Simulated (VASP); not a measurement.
# P2W: vacancies and antisites compared, part 3 of 3

Aim: formation energies of the vacancies and antisites of P2W, in the two limits of its composition. The start is a cell from a database of measured crystal structures.

VASP 6.6.1, plane waves and PAW; the level of theory is named at each step.

So far, formation energy of the neutral defect (eV): step 7 (energies of this defect, 35 atoms, defect vacancy, element W) 3.12; step 9 (P23W12, element P, defect P vacancy) 3.49.

**13. The defect cell, 36 atoms, defect P on the W site**

This step: PBEsol; plane waves and PAW (P, W) (VASP 6.6.1).

System of this step: P25W11. The cell holds 36 atoms: 25 P and 11 W. Its edges and angles: a = 7.607 Å, b = 7.607 Å, c = 9.459 Å, α = 78.0°, β = 78.0°, γ = 94.0°. It derives from P2W. Nearest the centre at fractional (0.657, 0.843, 0.083): P1 at 0.00 Å, P16 at 2.47 Å, P19 at 2.47 Å, P2 at 2.48 Å, P25 at 2.48 Å, P22 at 2.48 Å, P13 at 2.49 Å, P10 at 2.49 Å.

INCAR

```
SYSTEM = P25W11
PREC = Normal
ENCUT = 300
EDIFF = 1E-05
NELM = 120
ISMEAR = 1
SIGMA = 0.2
LREAL = Auto
ALGO = Fast
GGA = PS
LORBIT = 11
LWAVE = .FALSE.
LCHARG = .TRUE.
KPAR = 4
NCORE = 2
IBRION = 2
NSW = 50
ISIF = 2
EDIFFG = -0.03
POTIM = 0.4
MAXMIX = 40
ISYM = 2
```

POSCAR

```
P25W11
1.0
    1.5765670832      5.5614396217      4.9446557698
    1.5765670832     -5.5614396217      4.9446557698
    9.4594024992      0.0000000000      0.0000000000
P W
25 11
Direct
    0.6574061900      0.8430688400      0.0832541600
    0.3529419200      0.9464204000      0.1167729500
    0.3529419200      0.9464204000      0.4501062800
    0.8529419200      0.4464204000      0.2834396100
    0.3529419200      0.9464204000      0.7834396100
    0.8529419200      0.4464204000      0.6167729500
    0.8529419200      0.4464204000      0.9501062800
    0.1964204000      0.6029419200      0.0334396100
    0.1964204000      0.6029419200      0.3667729500
    0.6964204000      0.1029419200      0.2001062800
    0.1964204000      0.6029419200      0.7001062800
    0.6964204000      0.1029419200      0.5334396100
    0.6964204000      0.1029419200      0.8667729500
    0.3789243200      0.2382383200      0.0638062300
    0.3789243200      0.2382383200      0.3971395600
    0.8789243200      0.7382383200      0.2304728900
    0.3789243200      0.2382383200      0.7304728900
    0.8789243200      0.7382383200      0.5638062300
    0.8789243200      0.7382383200      0.8971395600
    0.9882383200      0.1289243200      0.1471395600
    0.9882383200      0.1289243200      0.4804728900
    0.4882383200      0.6289243200      0.3138062300
    0.9882383200      0.1289243200      0.8138062300
    0.4882383200      0.6289243200      0.6471395600
    0.4882383200      0.6289243200      0.9804728900
    0.6574061900      0.8430688400      0.4165874900
    0.1574061900      0.3430688400      0.2499208300
    0.6574061900      0.8430688400      0.7499208300
    0.1574061900      0.3430688400      0.5832541600
    0.1574061900      0.3430688400      0.9165874900
    0.5930688400      0.4074061900      0.1665874900
    0.5930688400      0.4074061900      0.4999208300
    0.0930688400      0.9074061900      0.3332541600
    0.5930688400      0.4074061900      0.8332541600
    0.0930688400      0.9074061900      0.6665874900
    0.0930688400      0.9074061900      0.9999208300
```

KPOINTS

```
Automatic mesh
0
Gamma
3 3 3
0 0 0
```

PAW data sets: P and W (PBE family, release 64).

Run with:

```bash
$ mpirun -np 8 vasp_std
```

Run time: 4 min. Hardware: 8 MPI ranks of Intel Xeon Platinum 8488C (Sapphire Rapids), shared host; peak memory 2.4 GiB; 32 min of CPU time.

Step by step:

| step | energy less that of the first step (eV) | largest force (eV/Å) |
| --- | --- | --- |
| 1 | 0.0000 | 1.8038 |
| 2 | -0.2858 | 2.1245 |
| 3 | -0.5049 | 2.1586 |
| 4 | -0.6603 | 1.9705 |
| 5 | -0.9075 | 1.3132 |
| 6 | -0.9173 | 1.2928 |
| 7 | -1.0642 | 0.6380 |
| 8 | -1.1418 | 0.6660 |
| 9 | -1.2014 | 0.3663 |
| 10 | -1.2362 | 0.3848 |
| 11 | -1.2628 | 0.2884 |
| 12 | -1.2741 | 0.2213 |
| 13 | -1.2855 | 0.1265 |
| 14 | -1.2878 | 0.1192 |
| 15 | -1.2926 | 0.0971 |
| 16 | -1.2934 | 0.0920 |
| 17 | -1.2956 | 0.0507 |
| 18 | -1.2957 | 0.0637 |
| 19 | -1.2964 | 0.0342 |
| 20 | -1.2965 | 0.0339 |
| 21 | -1.2968 | 0.0267 |

The atoms that moved most (Å):

| atom | dx | dy | dz | length |
| --- | --- | --- | --- | --- |
| P1 | 0.007 | -0.529 | 0.297 | 0.606 |
| P10 | 0.133 | -0.017 | -0.009 | 0.135 |
| P13 | -0.128 | -0.026 | -0.024 | 0.133 |
| P2 | 0.008 | -0.109 | 0.033 | 0.115 |
| P22 | -0.011 | 0.080 | 0.057 | 0.099 |
| P25 | 0.019 | 0.073 | 0.061 | 0.097 |
| P16 | 0.063 | 0.047 | 0.053 | 0.095 |
| P9 | -0.005 | 0.068 | 0.029 | 0.074 |

The relaxed structure:

```xyz
36
Lattice="1.5766 5.5614 4.9447 1.5766 -5.5614 4.9447 9.4594 0.0000 0.0000" Properties=species:S:1:pos:R:3 pbc="T T T"
P     3.1603   -1.5611    7.7158
P     3.1615   -3.4100    6.4580
P     6.3350   -3.2482    6.4090
P     4.7250    2.2420    6.4264
P     9.4225   -3.2700    6.4150
P     7.8676    2.2846    6.4004
P    11.0508    2.2403    6.4078
P     1.5818   -2.2055    3.9836
P     4.7249   -2.1930    3.9820
P     3.2866    3.2836    3.9437
P     7.8795   -2.2594    3.9266
P     6.3076    3.3147    3.9448
P     9.3315    3.2744    3.9283
P     1.5704    0.7183    3.0760
P     4.7385    0.7856    3.0030
P     4.7932    0.8289    8.0492
P     7.8704    0.7881    3.0175
P     7.8850    0.8427    7.9871
P    10.9859    0.8080    8.0246
P     3.1108    4.8029    5.4877
P     6.2996    4.7785    5.5158
P     4.7186   -0.7026    5.5808
P     9.5066    4.7927    5.4823
P     7.8777   -0.7650    5.4783
P    11.0545   -0.7092    5.5853
W     6.3557   -0.9851    7.3981
W     3.1507   -1.0396    2.4447
W     9.4048   -0.9917    7.3915
W     6.3116   -1.0245    2.4379
W     9.4496   -1.0482    2.4571
W     3.1766    1.0413    4.8940
W     6.3118    1.0441    4.9143
W     4.7588   -4.4892    4.9541
W     9.4287    1.0352    4.9294
W     7.8684   -4.5104    4.9330
W    11.0227   -4.4935    4.9339
```

The run ended after 21 ionic steps, 1.297 eV below its first step, once the forces on the free atoms met EDIFFG = -0.03.

P left its start by 0.61 Å, and its nearest neighbours now lie at 2.19, 2.19 and 2.24 Å.

**14. This defect's formation energies, 36 atoms, defect substitution, element W**

This step: point defect, PBEsol; plane waves and PAW (VASP 6.6.1).

Derived from the runs above.

E_f is E(defect cell) less E(perfect cell), corrected for the atoms exchanged with their references.

References, in eV an atom: P -5.758 (crystal Cmce) and W -13.879 (crystal Im-3m). They were run at the supercell's cutoff and functional, without U, and count each element from its own phase.

**15. Relaxing the defect, 37 atoms, defect interstitial W**

This step: PBEsol; plane waves and PAW (W, P) (VASP 6.6.1).

System of this step: P24W13. The cell holds 37 atoms: 13 W and 24 P. Cell: a = 7.607 Å, b = 7.607 Å, c = 9.459 Å, α = 78.0°, β = 78.0°, γ = 94.0°. It derives from P2W. Nearest the centre at fractional (0.333, -0.333, 0.167): W13 at 0.00 Å, P21 at 1.91 Å, P20 at 1.91 Å, P34 at 1.99 Å, P37 at 1.99 Å, P14 at 2.07 Å, W3 at 2.60 Å, W1 at 2.61 Å.

INCAR: that of step 13 with these lines changed.

```diff
@@ -1,2 +1,2 @@
-SYSTEM = P25W11
+SYSTEM = P24W13
 PREC = Normal
```

POSCAR: that of step 13 with these lines changed.

```diff
@@ -1,2 +1,2 @@
-P25W11
+P24W13
 1.0
@@ -5,6 +5,18 @@
     9.4594024992      0.0000000000      0.0000000000
-P W
-25 11
+W P
+13 24
 Direct
     0.6574061900      0.8430688400      0.0832541600
+    0.6574061900      0.8430688400      0.4165874900
+    0.1574061900      0.3430688400      0.2499208300
+    0.6574061900      0.8430688400      0.7499208300
+    0.1574061900      0.3430688400      0.5832541600
+    0.1574061900      0.3430688400      0.9165874900
+    0.5930688400      0.4074061900      0.1665874900
+    0.5930688400      0.4074061900      0.4999208300
+    0.0930688400      0.9074061900      0.3332541600
+    0.5930688400      0.4074061900      0.8332541600
+    0.0930688400      0.9074061900      0.6665874900
+    0.0930688400      0.9074061900      0.9999208300
+    0.3333333300      0.6666666700      0.1666666700
     0.3529419200      0.9464204000      0.1167729500
@@ -33,12 +45 @@
     0.4882383200      0.6289243200      0.9804728900
-    0.6574061900      0.8430688400      0.4165874900
-    0.1574061900      0.3430688400      0.2499208300
-    0.6574061900      0.8430688400      0.7499208300
-    0.1574061900      0.3430688400      0.5832541600
-    0.1574061900      0.3430688400      0.9165874900
-    0.5930688400      0.4074061900      0.1665874900
-    0.5930688400      0.4074061900      0.4999208300
-    0.0930688400      0.9074061900      0.3332541600
-    0.5930688400      0.4074061900      0.8332541600
-    0.0930688400      0.9074061900      0.6665874900
-    0.0930688400      0.9074061900      0.9999208300
```

KPOINTS is that of step 13.

Potentials, in the order of the species: W and P (PBE family, release 64).

Run with:

```bash
$ mpirun -np 8 vasp_std
```

The job ended after 5.6 min (8 MPI ranks; peak memory 2.4 GiB).

The run ended after 24 ionic steps, 9.872 eV below its first step, once the forces on the free atoms met EDIFFG = -0.03.

After the relaxation W has moved 0.15 Å from its start, and its nearest atoms are 5 P at 2.24 to 2.29 Å.

**16. Energies of this defect, 37 atoms, defect interstitial**

This step: point defect, PBEsol; plane waves and PAW (VASP 6.6.1).

Derived from the runs above.

Formation energy:

```csv
formation energy (eV),largest move (Å)
4.197,0.4619
```

The formation energy is the energy of the relaxed defect cell less that of the perfect cell, with each removed atom booked to its reference and each added atom taken from it.

References, in eV an atom: P -5.758 (crystal Cmce) and W -13.879 (crystal Im-3m). They were run at the supercell's cutoff and functional, without U, and count each element from its own phase.

**17. All defects in both limits**

This step: native point defects, PBEsol; plane waves and PAW (VASP 6.6.1).

No new run; the numbers come from the runs before.

Neutral cells; the limits come from the host's formation enthalpy alone. Formation energies:

```csv
defect,charge,"formation energy, W-rich (eV)","formation energy, P-rich (eV)"
W vacancy,0,3.121,1.693
P vacancy,0,2.776,3.49
W on the P site,0,3.588,5.73
P on the W site,0,3.687,1.545
interstitial W,0,4.197,5.625
```

**18. Results**

```
host formation enthalpy : -0.476 eV/atom
```

In the W-rich limit the cheapest defect is the P vacancy, at 2.78 eV. In the P-rich limit the cheapest defect is the P on the W site, at 1.54 eV. The supercell of 36 atoms is small. Potential shifts are not applied, only the charges listed were run, and a negative energy can also mean that the host's structure gives way. Each defect was run on one site, no other kinds were tried, and all belong to one structure, the phase of space group Cmc2_1. The limits are set by the pure elements; where other compounds of the two lie between, the true range is narrower and the order of defects can differ.

[Lines on the potential files, build, host, timing and source positions are cut from VASP's logs without a mark.]

[Logs are printed without paths, hosts, clocks, repeated set-up lines and the standing remarks that a program may print on its own settings, such as how far it seeks lower states.]

[Hosts, paths, dates, database ids (printed as entryN), source tags and the programs' standing remarks are cut or masked in the printed files.]

[Runs that stopped without an error message from VASP are left out.]

[In band tables of VASP the shares of atoms and orbitals are scaled to a sum of 1 inside the atoms' spheres.]
